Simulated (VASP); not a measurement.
# Ta2O5 (P1) in VASP: single point with r2SCAN

Aim: the single point of Ta2O5 with r2SCAN.

Program: VASP 6.6.1. These are calculated values, not measurements. Logs are shortened: lines on timing, memory, paths and dates and some standing lists are left out, and cuts for length are marked.

### 1 The cell of the first run

The typed cell holds 14 atoms: a = 3.958 Å, b = 3.958 Å, c = 10.265 Å, α = 83.89°, β = 83.89°, γ = 80.79°.

### 2 Single point, r2SCAN (the part above a cut slid along it)

File POSCAR:

```
Ta2O5
1.0
   -3.0140615512      2.5646497230     -0.0080547553
   -3.0140615512     -2.5646497230     -0.0080547553
   -1.4622776013      0.0000000000     10.1605795002
Ta O
4 10
Direct
    0.8974636147      0.9727428577      0.0633377825
    0.2308136147      0.3060928577      0.5633377825
    0.4163015723      0.4915808153      0.2695622175
   -0.2503484277     -0.1750691847      0.7695622175
    0.6107124276      0.0270007811      0.2403603776
   -0.0559375724      0.3603507811      0.7403603776
    0.1113174258      0.2339229276      0.3962759559
    0.4446674258      0.5672729276      0.8962759559
    0.9176963132      0.4713481168      0.1664500000
    0.2510463132     -0.1953018832      0.6664500000
   -0.1781784976     -0.0555729958      0.9366240441
    0.4884715024      0.6110770042      0.4366240441
    0.3620436489      0.7783320024      0.0925396224
    0.6953936489      0.1116820024      0.5925396224
```

File INCAR.step1:

```
ALGO     = Normal         # electronic algorithm
EDIFF    = 1E-4           # SCF threshold, eV
ENCUT    = 520            # plane-wave cutoff, eV
GGA      = PE             # functional
ISMEAR   = 0              # smearing method
LASPH    = True           # aspherical terms in the spheres
LCHARG   = False          # write CHGCAR
LREAL    = False          # projectors in reciprocal space
LWAVE    = True           # write WAVECAR
NBANDS   = 65             # bands
NELM     = 80             # most SCF steps
PREC     = Accurate       # precision mode
SIGMA    = 0.05           # smearing width, eV
```

File INCAR.step2:

```
ALGO     = Normal         # electronic algorithm
EDIFF    = 1E-6           # SCF threshold, eV
ENCUT    = 520            # plane-wave cutoff, eV
ISIF     = 2              # what is computed and relaxed
ISMEAR   = 0              # smearing method
ISTART   = 1            
LASPH    = True           # aspherical terms in the spheres
LCHARG   = False          # write CHGCAR
LMIXTAU  = True         
LREAL    = False          # projectors in reciprocal space
LWAVE    = False          # write WAVECAR
METAGGA  = R2SCAN         # meta-GGA
NBANDS   = 65             # bands
NELM     = 80             # most SCF steps
PREC     = Accurate       # precision mode
SIGMA    = 0.05           # smearing width, eV
```

File KPOINTS:

```
k-points
0
Gamma
  6 6 3
```

Potentials or basis: VASP PAW PBE potentials, release 64 (Ta_pv, O).

Started as:

```bash
$ cat potpaw_PBE.64/Ta_pv/POTCAR potpaw_PBE.64/O/POTCAR > POTCAR
$ cp INCAR.step1 INCAR
$ mpirun -np 1 vasp_std > vasp.out
$ cp INCAR.step2 INCAR
$ mpirun -np 1 vasp_std > vasp.out
```

OUTCAR:

```text
EDIFF = 1E-6
   ENCUT = 520
   ISIF = 2
   ISMEAR = 0
   ISTART = 1
   LASPH = True
   LREAL = False
   METAGGA = R2SCAN
   NELM = 80
   PREC = Accurate

 ion  position               nearest neighbor table
   1  0.897  0.973  0.063-  11 1.39  13 1.92   5 2.05   9 2.14  13 2.35   9 2.35   4 3.26   3 3.34
                             3 3.34   3 3.34
   2  0.231  0.306  0.563-   7 1.89  14 1.92  12 1.99   6 2.05  10 2.14  14 2.35  10 2.35   3 3.07
                             4 3.34   4 3.34   4 3.34
   3  0.416  0.492  0.270-  12 1.89   5 1.92   7 1.99  13 2.05   9 2.14   5 2.35   9 2.35   2 3.07
                             1 3.34   1 3.34   1 3.34
   4  0.750  0.825  0.770-  11 1.89   6 1.92   8 1.99  14 2.05  10 2.14   6 2.35  10 2.35   1 3.26
                             2 3.34   2 3.34   2 3.34
   5  0.611  0.027  0.240-   3 1.92   1 2.05   3 2.35
   6  0.944  0.360  0.740-   4 1.92   2 2.05   4 2.35
   7  0.111  0.234  0.396-   2 1.89   3 1.99
   8  0.445  0.567  0.896-   4 1.99
   9  0.918  0.471  0.166-   1 2.14   3 2.14   1 2.35   3 2.35
  10  0.251  0.805  0.666-   2 2.14   4 2.14   2 2.35   4 2.35
  11  0.822  0.944  0.937-   1 1.39   4 1.89
  12  0.488  0.611  0.437-   3 1.89   2 1.99
  13  0.362  0.778  0.093-   1 1.92   3 2.05   1 2.35
  14  0.695  0.112  0.593-   2 1.92   4 2.05   2 2.35

 -----------------------------------------------------------------------------
|                                                                             |
|           W    W    AA    RRRRR   N    N  II  N    N   GGGG   !!!           |
|           W    W   A  A   R    R  NN   N  II  NN   N  G    G  !!!           |
|           W    W  A    A  R    R  N N  N  II  N N  N  G       !!!           |
|           W WW W  AAAAAA  RRRRR   N  N N  II  N  N N  G  GGG   !            |
|           WW  WW  A    A  R   R   N   NN  II  N   NN  G    G                |
|           W    W  A    A  R    R  N    N  II  N    N   GGGG   !!!           |
|                                                                             |
|     The distance between some ions is very small. Please check the          |
|     nearest-neighbor list in the OUTCAR file.                               |
|     I HOPE YOU KNOW WHAT YOU ARE DOING!                                     |
|                                                                             |
 -----------------------------------------------------------------------------

  LATTYP: Found a base centered monoclinic cell.
 ALAT       =     6.0281446278
 B/A-ratio  =     0.8508919017
 C/A-ratio  =     1.7028893598
 COS(beta)  =    -0.1398034685

  Lattice vectors:

 A1 = (   3.0140615512,  -2.5646497230,   0.0080547553)
 A2 = (   3.0140615512,   2.5646497230,   0.0080547553)
 A3 = (  -1.4622776013,   0.0000000000,  10.1605795002)

Analysis of symmetry for initial positions (statically):
=====================================================================
 Subroutine PRICEL returns:
 Original cell was already a primitive cell.

 Routine SETGRP: Setting up the symmetry group for a
 base centered monoclinic supercell.

 Subroutine GETGRP returns: Found  1 space group operations
 (whereof  1 operations were pure point group operations)
 out of a pool of  4 trial point group operations.

The static configuration has the point symmetry C_1 .

Analysis of symmetry for dynamics (positions and initial velocities):
=====================================================================
 Subroutine PRICEL returns:
 Original cell was already a primitive cell.

 Routine SETGRP: Setting up the symmetry group for a
 base centered monoclinic supercell.

 Subroutine GETGRP returns: Found  1 space group operations
 (whereof  1 operations were pure point group operations)
 out of a pool of  4 trial point group operations.

The dynamic configuration has the point symmetry C_1 .

 Subroutine INISYM returns: Found  1 space group operations
 (whereof  1 operations are pure point group operations),
 and found     1 'primitive' translations

----------------------------------------------------------------------------------------

                                     Primitive cell

  volume of cell :     157.1432

  direct lattice vectors                    reciprocal lattice vectors
    -3.014061551  2.564649723 -0.008054755    -0.165825337  0.194958397 -0.023865044
    -3.014061551 -2.564649723 -0.008054755    -0.165825337 -0.194958397 -0.023865044
    -1.462277601  0.000000000 10.160579500    -0.000262915  0.000000000  0.098381745

  length of vectors
     3.957532074  3.957532074 10.265263346     0.257053223  0.257053223  0.098382097

  position of ions in fractional coordinates (direct lattice)
[... 40 lines left out ...]
 Generating k-lattice:

  Cartesian coordinates                     Fractional coordinates (reciprocal lattice)
    -0.027637556  0.032493066 -0.003977507     0.166666667 -0.000000000  0.000000000
    -0.027637556 -0.032493066 -0.003977507    -0.000000000  0.166666667  0.000000000
    -0.000087638  0.000000000  0.032793915    -0.000000000 -0.000000000  0.333333333

  Length of vectors
     0.042842204  0.042842204  0.032794032

  Shift w.r.t. Gamma in fractional coordinates (k-lattice)
     0.000000000  0.000000000  0.000000000

 Subroutine IBZKPT returns following result:
 ===========================================

 Found     56 irreducible k-points:

 Following reciprocal coordinates:
            Coordinates               Weight
  0.000000  0.000000  0.000000      1.000000
  0.166667  0.000000  0.000000      2.000000
 -0.000000 -0.166667  0.000000      2.000000
  0.333333  0.000000 -0.000000      2.000000
 -0.000000 -0.333333  0.000000      2.000000
  0.500000  0.000000 -0.000000      1.000000
[... 16 lines left out ...]
 -0.000000 -0.166667 -0.333333      2.000000
  0.333333  0.000000  0.333333      2.000000
 [... further k-points ...]
   k-points           NKPTS =     56   k-points in BZ     NKDIM =     56   number of bands    NBANDS=     65
   number of dos      NEDOS =    301   number of ions     NIONS =     14
   total plane-waves  NPLWV =  72000
   dimension x,y,z NGX =    30 NGY =   30 NGZ =   80
   dimension x,y,z NGXF=    60 NGYF=   60 NGZF=  160
   ions per type =               4  10
   NGX,Y,Z   is equivalent  to a cutoff of  12.60, 12.60, 12.96 a.u.
   NGXF,Y,Z  is equivalent  to a cutoff of  25.20, 25.20, 25.91 a.u.
 SYSTEM =  unknown system
   PREC   = accura    normal or accurate (medium, high low for compatibility)
   ISTART =      1    job   : 0-new  1-cont  2-samecut
   ICHARG =      0    charge: 1-file 2-atom 10-const
   ISPIN  =      1    spin polarized calculation?
   LNONCOLLINEAR =      F non collinear calculations
   LSORBIT =      F    spin-orbit coupling
   LASPH  =      T    aspherical Exc in radial PAW
   ENCUT  =  520.0 eV  38.22 Ry    6.18 a.u.   7.36  7.36 19.09*2*pi/ulx,y,z
   NELM   =     80;   NELMIN=  2; NELMDL=  0     # of ELM steps
   EDIFF  = 0.1E-05   stopping-criterion for ELM
   LREAL  =      F    real-space projection
   EDIFFG = 0.1E-04   stopping-criterion for IOM
   NSW    =      0    number of steps for IOM
   IBRION =     -1    ionic relax: 0-MD 1-quasi-New 2-CG
   NFREE  =      0    steps in history (QN), initial steepest desc. (CG)
   ISIF   =      2    stress and relaxation
   ISYM   =      2    0-nonsym 1-usesym 2-fastsym
   POTIM  = 0.5000    time-step for ionic-motion
   TEBEG  =    0.0;   TEEND  =   0.0 temperature during run
   PSTRESS=    0.0 pullay stress
   NELECT =     104.0000    total number of electrons
   NUPDOWN=      -1.0000    fix difference up-down
   EMIN   =  10.00;   EMAX   =-10.00  energy-range for DOS
   EFERMI =   0.00;   METHOD = LEGACY
   ISMEAR =     0;   SIGMA  =   0.05  broadening in eV -4-tet -1-fermi 0-gaus
   EFERMI_NEDOS =   21; number of points for ismear=-14 and -15
   IALGO  =     38    algorithm
   IMIX   =      4    mixing-type and parameters
     AMIX     =   0.40;   BMIX     =  1.00
     AMIX_MAG =   1.60;   BMIX_MAG =  1.00
  volume/ion in A,a.u.               =      11.22        75.75
  Fermi-wavevector in a.u.,A,eV,Ry     =   1.426661  2.695998 27.692768  2.035361
  Thomas-Fermi vector in A             =   2.546914
   LORBIT       =      0    0 simple, 1 ext, 2 COOP (PROOUT), +10 PAW based schemes
   METAGGA = R2SCAN    functional components
   LHFCALC =     F    Hartree Fock is set to
   AEXX    =    0.0000 exact exchange contribution
   IVDW    =     0    specifies the selected vdW correction
   LEPSILON=     F    determine dielectric tensor
   LRPA    =     F    only Hartree local field effects (RPA)
 non-spin polarized calculation
 Gauss-broadening in eV      SIGMA  =   0.05
  energy-cutoff  :      520.00
  volume of cell :      157.14
 maximum number of plane-waves:      4265
 NGX is ok and might be reduce to    30
   NGX = 15   NGY = 15   NGZ = 39

 number of electron     103.9999988 magnetization

 Free energy of the ion-electron system (eV)
  ---------------------------------------------------
  ext. energy  EPLUGINS =         0.00000000
  ---------------------------------------------------
  free energy    TOTEN  =      -280.45775849 eV

  energy without entropy =     -280.45775849  energy(sigma->0) =     -280.45775849

 E-fermi :   4.2254     XC(G=0): -12.0784

 val. band max:        3.8766134486   @ k =   0.5000   0.0000  -0.0000
 cond. band min:       5.2932743859   @ k =   0.5000   0.0000   0.3333
 fundamental gap:      1.4166609373
 Fermi energy:         4.2254293415

 k-point     1 :       0.0000    0.0000    0.0000
  band No.  band energies     occupation
      1     -36.3825      2.00000
      2     -33.2516      2.00000
      3     -33.0673      2.00000
      4     -33.0536      2.00000
      5     -32.8910      2.00000
      6     -32.8797      2.00000
[... 1597 lines left out ...]
     63       8.8207      0.00000
     64       9.2837      0.00000

 [... further k-points ...]

 [bands above 64 left out]

------------------------ aborting loop because EDIFF is reached ----------------------------------------

  FORCE on cell =-STRESS in cart. coord.  units (eV):
  Direction    XX          YY          ZZ          XY          YZ          ZX
  --------------------------------------------------------------------------------------
  -------------------------------------------------------------------------------------
  Total        9.6620159      0.5729470     79.4572339     -4.6284495      1.1695122    -34.5208869
  in kB       98.5105359      5.8415677    810.1181780    -47.1900533     11.9239379   -351.9628942
  external PRESSURE =     304.8234272 kB  Pullay stress =       0.0000000 kB

 VOLUME and BASIS-vectors are now :
 -----------------------------------------------------------------------------
  energy-cutoff  :      520.00
  volume of cell :      157.14
      direct lattice vectors                 reciprocal lattice vectors
    -3.014061551  2.564649723 -0.008054755    -0.165825337  0.194958397 -0.023865044
    -3.014061551 -2.564649723 -0.008054755    -0.165825337 -0.194958397 -0.023865044
    -1.462277601  0.000000000 10.160579500    -0.000262915  0.000000000  0.098381745

 POSITION                                       TOTAL-FORCE (eV/Angst)
 -----------------------------------------------------------------------------------
     -5.72953     -0.19306      0.62848       -19.909565      4.999134     54.376869
     -2.44203     -0.19306      5.71951        -0.033275     -0.059357     -0.059959
     -3.13059     -0.19306      2.73160         0.064797      0.002393      0.035461
     -5.87120     -0.19306      7.80652         5.176901     -0.191067     -2.472767
     -2.27358      1.49702      2.43706         0.431379     -0.908885      0.888653
     -5.01419      1.49702      7.51198         0.118958      0.431852      0.190950
     -1.62004     -0.31444      4.02361         0.163842     -0.146409     -0.064208
     -4.36065     -0.31444      9.09853        -1.467200      0.661187     -2.970216
     -4.43006      1.14473      1.68004        -0.303040      0.172211     -1.148171
     -4.15661     -1.41992      6.76301        -0.156156      0.001044     -0.296637
     -6.69319     -0.31444      9.50242        17.159477     -4.653319    -49.256894
     -3.95257     -0.31444      4.42750        -0.167232      0.046904      0.188616
     -3.57248     -1.06763      0.93107        -1.134381     -0.619474      0.493663
     -3.29903      1.49702      6.01405         0.055495      0.263787      0.094640
 -----------------------------------------------------------------------------------
    total drift:                               -0.000411      0.000045      0.000611

  FREE ENERGIE OF THE ION-ELECTRON SYSTEM (eV)
  ---------------------------------------------------
  free  energy   TOTEN  =      -280.4577584882 eV

  energy  without entropy=     -280.4577584882  energy(sigma->0) =     -280.45775849
```

Wall time 47 min (1 thread of Oxide Virtual Turin-like, shared host); peak memory 0.5 GiB.

Results:

```yaml
Free_energy: -280.4578 eV
Pressure: 30.5 GPa
Largest_force: 58.123 eV/Å
Band_gap_on_the_k_mesh: 1.42 eV (least direct gap 1.45 eV)
```

Forces on the atoms (eV/Å):
```
Ta  -19.910   4.999  54.377
Ta   -0.033  -0.059  -0.060
Ta    0.065   0.002   0.035
Ta    5.177  -0.191  -2.473
O     0.431  -0.909   0.889
O     0.119   0.432   0.191
O     0.164  -0.146  -0.064
O    -1.467   0.661  -2.970
O    -0.303   0.172  -1.148
O    -0.156   0.001  -0.297
O    17.159  -4.653 -49.257
O    -0.167   0.047   0.189
O    -1.134  -0.619   0.494
O     0.055   0.264   0.095
```

Stress tensor (GPa, compression positive):
```
  9.85  -4.72 -35.20
 -4.72   0.58   1.19
-35.20   1.19  81.01
```

Levels at points of the mesh, in eV from the valence-band top:
| k point | band 48 | band 49 | band 50 | band 51 | band 52 | band 53 | band 54 | band 55 | band 56 | band 57 |
| --- | --- | --- | --- | --- | --- | --- | --- | --- | --- | --- |
| (0.00, 0.00, 0.00) | -2.03 | -1.51 | -1.07 | -1.01 | -0.17 | 2.47 | 2.98 | 3.28 | 3.48 | 3.54 |
| (0.50, 0.00, 0.00) | -1.87 | -1.58 | -1.50 | -1.09 | 0.00 | 1.45 | 2.20 | 2.83 | 3.20 | 3.48 |
| (0.00, 0.50, 0.00) | -1.87 | -1.75 | -1.48 | -1.04 | -0.38 | 2.34 | 2.78 | 3.15 | 3.38 | 3.45 |
| (0.50, 0.50, 0.00) | -1.57 | -1.38 | -1.07 | -0.92 | -0.06 | 1.97 | 2.37 | 2.49 | 2.95 | 3.02 |

Caveat: the cell differs from its parent crystal (the part above a cut slid along it); atoms lie so close that the PAW spheres overlap strongly, which falsifies energies and pressures; the stress differs along the axes, from 1 to 81 GPa; the PAW data sets were made with another functional, which shifts forces and pressure a little; spin-orbit coupling is left out, which moves the levels of the heavy elements. A k mesh can miss the band edges.
